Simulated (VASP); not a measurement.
# TiAu (P4/nmm) in VASP: further runs, part 2 of 2

VASP 6.6.1. Earlier steps stand in the parts before.

## Step 4: Relaxation of cell and atoms, BLYP+D3(BJ)

This run uses another cell than the first one, of 16.84 Å³/atom, 1.026 times its volume.

Input file INCAR:

```
  PREC = Accurate
  ENCUT = 600
  EDIFF = 1E-7
  ISMEAR = 1
  SIGMA = 0.1
  LREAL = False
  LASPH = True
  NELM = 100
  ALGO = Normal
  ISIF = 3
  LWAVE = False
  LCHARG = False
  GGA = B5
  ALDAX = 1.0
  AGGAX = 1.0
  AGGAC = 1.0
  ALDAC = 0.0
  IVDW = 12
  VDW_S6 = 1.0
  VDW_S8 = 2.6996
  VDW_A1 = 0.4298
  VDW_A2 = 4.2359
  IBRION = 2
  NSW = 100
  EDIFFG = -0.01
```

Input file KPOINTS:

```
regular mesh
0
Gamma
  6 6 4
```

Input file POSCAR:

```
TiAu
1.0
    3.3222621800      0.0000000000      0.0000000000
    0.0000000000      3.3222621800      0.0000000000
    0.0000000000      0.0000000000      6.1029219600
Ti Au
2 2
Direct
    0.0000000000      0.5000000000      0.8644988506
    0.5000000000      0.0000000000      0.1355011494
    0.0000000000      0.5000000000      0.3603448503
    0.5000000000      0.0000000000      0.6396551497
```

Potentials or basis: VASP PAW PBE potentials, release 64 (Ti_sv, Au).

Launch:

```sh
$ cat potpaw_PBE.64/Ti_sv/POTCAR potpaw_PBE.64/Au/POTCAR > POTCAR
$ mpirun -np 1 vasp_std > vasp.out
```

OUTCAR:

```text
PREC = Accurate
   ENCUT = 600
   EDIFF = 1E-7
   ISMEAR = 1
   LREAL = False
   LASPH = True
   NELM = 100
   ISIF = 3
   GGA = B5
   IVDW = 12
   IBRION = 2
   NSW = 100
   EDIFFG = -0.01
 IVDW          = 12

 ion  position               nearest neighbor table
   1  0.000  0.500  0.864-   4 2.72   4 2.72   4 2.72   4 2.72   2 2.87   2 2.87   2 2.87   2 2.87
                             3 3.03   3 3.08
   2  0.500  0.000  0.136-   3 2.72   3 2.72   3 2.72   3 2.72   1 2.87   1 2.87   1 2.87   1 2.87
                             4 3.03   4 3.08
   3  0.000  0.500  0.360-   2 2.72   2 2.72   2 2.72   2 2.72   4 2.90   4 2.90   4 2.90   4 2.90
                             1 3.03   1 3.08
   4  0.500  0.000  0.640-   1 2.72   1 2.72   1 2.72   1 2.72   3 2.90   3 2.90   3 2.90   3 2.90
                             2 3.03   2 3.08

  LATTYP: Found a simple tetragonal cell.
 ALAT       =     3.3222621800
 C/A-ratio  =     1.8369778270

  Lattice vectors:

 A1 = (   3.3222621800,   0.0000000000,   0.0000000000)
 A2 = (   0.0000000000,   3.3222621800,   0.0000000000)
 A3 = (   0.0000000000,   0.0000000000,   6.1029219600)

Analysis of symmetry for initial positions (statically):
=====================================================================
 Subroutine PRICEL returns:
 Original cell was already a primitive cell.

 Routine SETGRP: Setting up the symmetry group for a
 simple tetragonal supercell.

 Subroutine GETGRP returns: Found 16 space group operations
 (whereof  8 operations were pure point group operations)
 out of a pool of 16 trial point group operations.

The static configuration has the point symmetry D_2d.
 The point group associated with its full space group is D_4h.

Analysis of symmetry for dynamics (positions and initial velocities):
=====================================================================
 Subroutine PRICEL returns:
 Original cell was already a primitive cell.

 Routine SETGRP: Setting up the symmetry group for a
 simple tetragonal supercell.

 Subroutine GETGRP returns: Found 16 space group operations
[... 125 lines left out ...]
   IALGO  =     38    algorithm
   IMIX   =      4    mixing-type and parameters
     AMIX     =   0.40;   BMIX     =  1.00
     AMIX_MAG =   1.60;   BMIX_MAG =  1.00
  volume/ion in A,a.u.               =      16.84       113.64
  Fermi-wavevector in a.u.,A,eV,Ry     =   1.441647  2.724318 28.277611  2.078346
  Thomas-Fermi vector in A             =   2.560256
   LORBIT       =      0    0 simple, 1 ext, 2 COOP (PROOUT), +10 PAW based schemes
   GGA     = B5    functional components
   LHFCALC =     F    Hartree Fock is set to
   AEXX    =    0.0000 exact exchange contribution
   IVDW    =    12    specifies the selected vdW correction
   LEPSILON=     F    determine dielectric tensor
   LRPA    =     F    only Hartree local field effects (RPA)
 conjugate gradient relaxation of ions
 non-spin polarized calculation
 Methfessel and Paxton  Order N= 1 SIGMA  =   0.10
  energy-cutoff  :      600.00
  volume of cell :       67.36
 maximum number of plane-waves:      2273
 NGX is ok and might be reduce to    28
   NGX = 13   NGY = 13   NGZ = 25

--------------------------------------- Ionic step        1  -------------------------------------------

 number of electron      45.9999997 magnetization

 Free energy of the ion-electron system (eV)
  ---------------------------------------------------
  ext. energy  EPLUGINS =         0.00000000
  ---------------------------------------------------
  free energy    TOTEN  =       -20.02711451 eV

  energy without entropy =      -20.02789060  energy(sigma->0) =      -20.02737320

 E-fermi :   9.9842     XC(G=0): -11.6285

 val. band max:        9.8659473475   @ k =   0.5000   0.5000   0.0000
 cond. band min:       9.9903096292   @ k =   0.3333   0.3333   0.2500
 fundamental gap:      0.1243622817
 Fermi energy:         9.9841788792

 k-point     1 :       0.0000    0.0000    0.0000
  band No.  band energies     occupation
      1     -46.9998      2.00000
      2     -46.9075      2.00000
      3     -23.5120      2.00000
      4     -23.3948      2.00000
      5     -23.3948      2.00000
      6     -23.3193      2.00000
[... 830 lines left out ...]
  FREE ENERGIE OF THE ION-ELECTRON SYSTEM (eV)
  ---------------------------------------------------
  free  energy   TOTEN  =       -26.0733651396 eV

  energy  without entropy=      -26.0738713704  energy(sigma->0) =      -26.07353388

[... ionic steps 4 to 7 ...]

--------------------------------------- Ionic step        8  -------------------------------------------

 number of electron      45.9999995 magnetization

------------------------ aborting loop because EDIFF is reached ----------------------------------------
[... 79 lines left out ...]
--------------------------------------- Ionic step       10  -------------------------------------------

 number of electron      45.9999995 magnetization

 Free energy of the ion-electron system (eV)
  ---------------------------------------------------
  ext. energy  EPLUGINS =         0.00000000
  ---------------------------------------------------
  free energy    TOTEN  =       -19.87553437 eV

  energy without entropy =      -19.87510506  energy(sigma->0) =      -19.87539127

 E-fermi :  10.4052     XC(G=0): -11.7886

 val. band max:       10.2888268522   @ k =   0.5000   0.5000   0.0000
 cond. band min:      10.4396111949   @ k =   0.3333   0.3333   0.2500
 fundamental gap:      0.1507843427
 Fermi energy:        10.4051950558

 k-point     1 :       0.0000    0.0000    0.0000
  band No.  band energies     occupation
      1     -46.5196      2.00000
      2     -46.4016      2.00000
      3     -23.0456      2.00000
      4     -22.9279      2.00000
      5     -22.9279      2.00000
      6     -22.8259      2.00000
[... 746 lines left out ...]
  FREE ENERGIE OF THE ION-ELECTRON SYSTEM (eV)
  ---------------------------------------------------
  free  energy   TOTEN  =       -26.0818263811 eV

  energy  without entropy=      -26.0813970753  energy(sigma->0) =      -26.08168328

 reached required accuracy - stopping structural energy minimisation
```

CONTCAR:

```text
TiAu
   1.00000000000000
     3.2834646486213073    0.0000000000000000    0.0000000000000000
     0.0000000000000000    3.2834646486213082   -0.0000000000000000
     0.0000000000000000   -0.0000000000000000    6.0604133063211165
  Ti              Au
     2     2
Direct
     1.0000000000000000    0.5000000000000000    0.8687994313089544
     0.5000000000000000    0.0000000000000000    0.1312005686910456
     1.0000000000000000    0.5000000000000000    0.3562710584160351
     0.5000000000000000    0.0000000000000000    0.6437289415839650

  0.00000000E+00  0.00000000E+00  0.00000000E+00
  0.00000000E+00  0.00000000E+00  0.00000000E+00
  0.00000000E+00  0.00000000E+00  0.00000000E+00
  0.00000000E+00  0.00000000E+00  0.00000000E+00
```

It took 9 min on 1 thread of Intel Xeon 6975P-C, shared host; peak memory 0.25 GiB.

Results:

* Free energy: -26.0818 eV
* Relaxed volume: 16.33 Å³/atom
* Relaxed cell: a = 3.283 Å, b = 3.283 Å, c = 6.060 Å, α = 90.00°, β = 90.00°, γ = 90.00°
* Space group after relaxing (to 0.05 Å): P4/nmm (No. 129)
* Energy gained by relaxing: 10.8 meV/atom
* Ionic steps: 10
* Pressure after relaxing: 0.0 GPa
* Band gap on the k mesh: zero (band 23 reaches 10.96 eV, above the bottom of band 24 at 9.46 eV)
* Dispersion energy per atom: -1.552 eV

Step by step:
| step | energy change (eV) | largest force (eV/Å) | pressure (GPa) | volume (Å³) |
| --- | --- | --- | --- | --- |
| 1 | 0.0000 | 0.3258 | -4.46 | 67.36 |
| 2 | 0.0112 | 0.2656 | 6.89 | 62.90 |
| 3 | -0.0349 | 0.2595 | 0.41 | 65.23 |
| 4 | -0.0417 | 0.0843 | 0.12 | 65.31 |
| 5 | -0.0422 | 0.0389 | 0.03 | 65.34 |
| 6 | -0.0429 | 0.0106 | -0.04 | 65.37 |
| 7 | -0.0431 | 0.0271 | -0.11 | 65.41 |
| 8 | -0.0433 | 0.0175 | 0.14 | 65.30 |
| 9 | -0.0433 | 0.0174 | 0.15 | 65.30 |
| 10 | -0.0434 | 0.0016 | 0.02 | 65.34 |

Final structure:
```yaml
crystal:
  lattice:
    - [3.28346, 0.00000, 0.00000]
    - [0.00000, 3.28346, 0.00000]
    - [0.00000, 0.00000, 6.06041]
  atoms:
    - { symbol: Ti, position: [0.00000, 0.50000, 0.86880] }
    - { symbol: Ti, position: [0.50000, 0.00000, 0.13120] }
    - { symbol: Au, position: [0.00000, 0.50000, 0.35627] }
    - { symbol: Au, position: [0.50000, 0.00000, 0.64373] }
```

Caveat: the PAW data sets were made with another functional, which shifts forces and pressure a little; spin-orbit coupling is left out, which moves the levels of the heavy elements; pairwise dispersion overbinds metals, which lowers pressure and volume.

## Step 5: Relaxation of cell and atoms, PBEsol

This run uses another cell than the first one, of 16.84 Å³/atom, 1.026 times its volume.

Input file INCAR:

```
PREC = Accurate ; ENCUT = 600
EDIFF = 1E-7 ; ISMEAR = 1
SIGMA = 0.1 ; LREAL = F
LASPH = T ; NELM = 80
ALGO = Normal ; ISIF = 3
LWAVE = F ; LCHARG = F
GGA = PS ; IBRION = 2
NSW = 100 ; EDIFFG = -0.01
```

Input file KPOINTS:

```
Automatic mesh
0
Gamma
  6 6 4
```

POSCAR is that of step 4.

Launch:

```sh
$ cat potpaw_PBE.64/Ti_sv/POTCAR potpaw_PBE.64/Au/POTCAR > POTCAR
$ mpirun -np 1 vasp_std > vasp.out
```

It took 4.7 min on 1 thread of Intel Xeon 6975P-C, shared host; peak memory 0.24 GiB.

The run converged. Its results:

| Property | Result |
| --- | --- |
| Free energy | -26.4238 eV |
| Relaxed volume | 16.40 Å³/atom |
| Relaxed cell | a = 3.297 Å, b = 3.297 Å, c = 6.034 Å, α = 90.00°, β = 90.00°, γ = 90.00° |
| Space group after relaxing (to 0.05 Å) | P4/nmm (No. 129) |
| Energy gained by relaxing | 5.6 meV/atom |
| Ionic steps | 6 |
| Pressure after relaxing | 0.1 GPa |
| Largest force after relaxing | 0.007 eV/Å |
| Band gap on the k mesh | zero (band 23 reaches 10.25 eV, above the bottom of band 24 at 8.76 eV) |

Forces on the atoms (eV/Å):
```
Ti   0.000  0.000 -0.007
Ti   0.000  0.000  0.007
Au   0.000  0.000  0.000
Au   0.000  0.000  0.000
```

The path:
```
step  energy change (eV)  largest force (eV/Å)  pressure (GPa)  volume (Å³)
   1              0.0000                0.0373           -4.00        67.36
   2              0.0218                0.1665            6.37        63.35
   3             -0.0222                0.0575           -0.02        65.65
   4             -0.0222                0.0588            0.06        65.62
   5             -0.0225                0.0082            0.05        65.60
   6             -0.0225                0.0066            0.05        65.60
```

Final structure:
```
Ti Au
1.0
     3.29706    0.00000    0.00000
     0.00000    3.29706    0.00000
     0.00000    0.00000    6.03446
Ti Au
2 2
Direct
  0.00000 0.50000 0.86500
  0.50000 0.00000 0.13500
  0.00000 0.50000 0.36030
  0.50000 0.00000 0.63970
```

Levels at points of the mesh, in eV from the Fermi level:
```csv
k point,band 21,band 22,band 23,band 24,band 25,band 26
"(0.00, 0.00, 0.00)",-2.18,-0.96,0.51,0.51,1.33,1.44
"(0.50, 0.00, 0.00)",-0.92,-0.92,0.22,0.22,0.59,0.59
"(0.50, 0.50, 0.00)",-1.32,-1.32,-0.22,-0.22,1.72,1.72
"(0.00, 0.00, 0.50)",-1.40,-0.74,0.67,0.67,1.32,1.42
"(0.50, 0.00, 0.50)",-1.78,-1.78,0.16,0.16,0.71,0.71
"(0.50, 0.50, 0.50)",-1.49,-1.49,-0.83,-0.83,1.40,1.40
```

Caveat: the PAW data sets were made with another functional, which shifts forces and pressure a little; spin-orbit coupling is left out, which moves the levels of the heavy elements.

## Step 6: Overview

```csv
task,level,cell,cutoff (eV),gap on the mesh (eV),pressure (GPa),relaxed volume (Å³/atom),largest force (eV/Å)
single point,PBEsol,"a = 3.296, b = 3.296, c = 6.044 Å, 4 atoms",520,none,-0.2,-,0.01
relaxation of cell and atoms,PBEsol+D3(BJ),"relaxed from a = 3.322, b = 3.322, c = 6.103 Å, 4 atoms",600,none,0.0,15.78,-
relaxation of cell and atoms,BLYP+D3(BJ),"relaxed from a = 3.322, b = 3.322, c = 6.103 Å, 4 atoms",600,none,0.0,16.33,-
relaxation of cell and atoms,PBEsol,"relaxed from a = 3.322, b = 3.322, c = 6.103 Å, 4 atoms",600,none,0.1,16.40,0.01
```

Alike in all rows: potentials or basis VASP PAW PBE potentials, release 64 (Ti_sv, Au); no spin polarisation; k mesh 6 × 6 × 4; smearing methfessel-paxton 0.1 eV.

Caveats: the PAW data sets were made with another functional, which shifts forces and pressure a little; spin-orbit coupling is left out, which moves the levels of the heavy elements; pairwise dispersion overbinds metals, which lowers pressure and volume (some runs).

Total energies depend on the potentials used, so only differences within one code and one set of settings carry meaning.
